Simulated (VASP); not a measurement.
# CaF2 (Fm-3m): a series in a change of volume, part 3 of 3

Wanted: the response of CaF2 to a change of volume, as a table, with a fit that predicts a row left out.

VASP 6.6.1, plane waves and PAW; the level of theory is named at each step.

So far. Step 5 (Gap at another level, r2SCAN): The run ends at a pressure of 0.46 GPa.

## (7) Gap at another level, HSE06

The gap is read on the mesh at a level that opens it further.

Level: HSE06; plane waves and PAW (Ca_sv, F).

File INCAR:

```
SYSTEM = CaF2
PREC = Accurate
ENCUT = 600
EDIFF = 1E-05
NELM = 100
ISMEAR = 0
SIGMA = 0.02
LREAL = .FALSE.
ALGO = Normal
LHFCALC = .TRUE.
AEXX = 0.25
GGA = PE
HFSCREEN = 0.2
LASPH = .TRUE.
NBANDS = 16
PRECFOCK = Fast
LWAVE = .FALSE.
LCHARG = .FALSE.
KPAR = 4
```

File POSCAR:

```
CaF2
1.0
    0.0000000000      2.7192748486      2.7192748486
    2.7192748486      0.0000000000      2.7192748486
    2.7192748486      2.7192748486      0.0000000000
Ca F
1 2
Direct
    0.0000000000      0.0000000000      0.0000000000
    0.2500000000      0.2500000000      0.2500000000
    0.7500000000      0.7500000000      0.7500000000
```

File KPOINTS:

```
Automatic mesh
0
Gamma
5 5 5
0 0 0
```

Potentials, in the order of the species: Ca_sv and F (LDA family, release 64).

On the command line:

```console
$ mpirun -np 4 vasp_std
```

The program printed:

```text
[banner, memory and clock lines left out]
running    4 mpi-ranks, on    1 nodes
[...]
[... a notice as in an earlier step ...]

 LDA part: xc-table for (Slater+PW92), standard interpolation
 found WAVECAR, reading the header
 POSCAR, INCAR and KPOINTS ok, starting setup
[...]
reading WAVECAR
 the WAVECAR file was read successfully
 initial charge from wavefunction
 entering main loop
       N       E                     dE             d eps       ncg     rms          rms(c)
DAV:   1    -0.206387564453E+02   -0.20639E+02   -0.22578E+00   384   0.130E+01    0.159E+00
DAV:   2    -0.205912320765E+02    0.47524E-01   -0.16174E-01   328   0.462E+00    0.636E-01
DAV:   3    -0.205851806039E+02    0.60515E-02   -0.70190E-02   352   0.203E+00    0.375E-01
DAV:   4    -0.205855911485E+02   -0.41054E-03   -0.29016E-03   424   0.485E-01    0.251E-01
DAV:   5    -0.205850216250E+02    0.56952E-03   -0.95977E-04   368   0.342E-01    0.114E-01
DAV:   6    -0.205849436130E+02    0.78012E-04   -0.16346E-04   368   0.145E-01    0.589E-02
DAV:   7    -0.205849132793E+02    0.30334E-04   -0.16069E-05   304   0.498E-02    0.356E-02
DAV:   8    -0.205849062298E+02    0.70495E-05   -0.13597E-05   320   0.369E-02
   1 F= -.20584906E+02 E0= -.20584906E+02  d E =-.175671E-18
```

Run time: 83 s. Hardware: 4 MPI ranks of Intel Xeon 6975P-C (Granite Rapids), shared host; peak memory 1.1 GiB.

OUTCAR, selected parts (step 7):

```text
 POSITION                                       TOTAL-FORCE (eV/Angst)
 -----------------------------------------------------------------------------------
      0.00000      0.00000      0.00000         0.000000     -0.000000      0.000000
      1.35964      1.35964      1.35964         0.000000      0.000000      0.000000
      4.07891      4.07891      4.07891        -0.000000     -0.000000     -0.000000
 -----------------------------------------------------------------------------------
    total drift:                                0.000000      0.000000      0.000000

  FREE ENERGIE OF THE ION-ELECTRON SYSTEM (eV)
  ---------------------------------------------------
  free  energy   TOTEN  =       -20.5849062298 eV

  energy  without entropy=      -20.5849062298  energy(sigma->0) =      -20.58490623

[... 1 part as in an earlier step ...]

[... 2 further parts left out ...]
[key lines of the parts left out:]
E-fermi :  -2.4278
```

Read from the output:

* energy(sigma→0) of the program: -20.5849 eV

## (8) The table

Hybrid runs start from orbitals of a short LDA run, not shown.

Runs beyond LDA use the data sets made with LDA; this shifts their levels slightly, and their total energies have another zero (at TB-mBJ, which has no energy functional, they mean nothing).

The other members went through these steps as far as the tables show, with the same cutoff and, step by step, the same mesh; 38 runs are not shown. The session took 2.2 core hours (wall time by ranks) on a shared machine.

The dielectric columns come from linear-response runs at LDA, run where the gap exceeds a picked 1.2 eV, on a mesh of 7×7×7.

```tsv
volume over the relaxed volume	volume (Å³/atom)	pressure (GPa)	energy above the unstrained row (meV/atom)	gap on the mesh, LDA (eV)	ε∞ (mean)	static ε (mean)	largest Born charge, mean of the diagonal (e)	lowest optical mode (cm⁻¹)	highest mode without LO–TO splitting (cm⁻¹)
0.940	11.887	7.352	18.844	7.718	2.404	6.153	2.395	329.215	377.601
0.960	12.140	4.638	8.623	7.584	2.388	6.411	2.389	313.646	365.024
0.980	12.393	2.213	2.494	7.455	2.374	6.710	2.383	298.222	352.301
1	12.646	0.004	0.000	7.330	2.360	7.037	2.377	283.260	339.187
1.020	12.899	-1.937	0.802	7.210	2.346	7.422	2.372	268.559	327.234
1.040	13.152	-3.672	4.558	7.093	2.333	7.832	2.368	255.236	318.061
1.060	13.405	-5.224	10.865	6.980	2.321	8.337	2.363	241.043	306.499
```

A cubic of the pressure in ln(V/V₀) through all rows has the slope −B at V₀: B = 103 GPa, and its curvature gives B′ = 4.6.

Gaps at r2SCAN, read on its mesh alone:

```tsv
volume over the relaxed volume	gap (eV)
0.940	8.764
0.960	8.629
0.980	8.497
1	8.370
1.020	8.249
1.040	8.132
1.060	8.017
```

Gaps at TB-mBJ, read on its mesh alone:

```tsv
volume over the relaxed volume	gap (eV)
0.940	10.803
0.960	10.725
0.980	10.643
1	10.560
1.020	10.480
1.040	10.395
1.060	10.315
```

Gaps at HSE06, read on its mesh alone, with one row partly withheld:

```tsv
volume over the relaxed volume	gap (eV)
0.940	10.311
0.960	10.165
0.980	10.023
1	9.886
1.020	?
1.040	9.625
1.060	9.501
```

## (9) Fit and prediction

The quantity to fit is the gap at HSE06: 10.311, 10.165, 10.023, 9.886, 9.625, 9.501 eV in the rows shown.

A least-squares parabola through the 6 rows shown, with u the logarithm of the volume ratio: E = 2.222 u² − 6.740 u + 9.886 (eV), r.m.s. residual 1.7e-4 eV.

For the withheld row, u = 0.01980, the fit gives 9.7532 eV.

## (10) The withheld row

The calculation gives 9.7531 eV, so the prediction is 0.0001 eV too high.

## (11) Outcome

```
bulk modulus                       : 103 GPa
gap of the unstrained cell, r2SCAN : 8.37 eV
gap of the unstrained cell, TB-mBJ : 10.56 eV
gap of the unstrained cell, HSE06  : 9.89 eV
dE/d ln V of the gap, HSE06        : -6.74 eV
error of the predicted row         : 0.1 meV
```

The slope of the energy gives 0.49 GPa at the relaxed volume where the pressure column has 0.00 GPa, a mark of the finite basis. The electronic dielectric constant goes from 2.40 at 0.94 to 2.32 at 1.06 of the relaxed volume; d ln / d ln V = -0.29. The static dielectric constant goes from 6.15 at 0.94 to 8.34 at 1.06 of the relaxed volume; d ln / d ln V = 2.52. The highest mode without LO–TO splitting (cm⁻¹) goes from 378 at 0.94 to 306 at 1.06 of the relaxed volume; d ln / d ln V = -1.74; the highest mode need not be the same one at all volumes. r2SCAN opens gaps somewhat over GGA but leaves them below measured values as a rule. TB-mBJ is a potential fitted for gaps; it has no energy functional, so its total energies and forces mean nothing, and its bands tend to come out too narrow. HSE06 ran on a coarser mesh than the semilocal levels. Temperature, zero-point motion and excitons are left out.

[Lines on the potential files, build, host, timing and source positions are cut from VASP's logs without a mark.]

[Logs are printed without paths, hosts, clocks, repeated set-up lines and the standing remarks that a program may print on its own settings, such as how far it seeks lower states.]

[Hosts, paths, dates, database ids (printed as entryN), source tags and the programs' standing remarks are cut or masked in the printed files.]

[In band tables of VASP the shares of atoms and orbitals are scaled to a sum of 1 inside the atoms' spheres.]
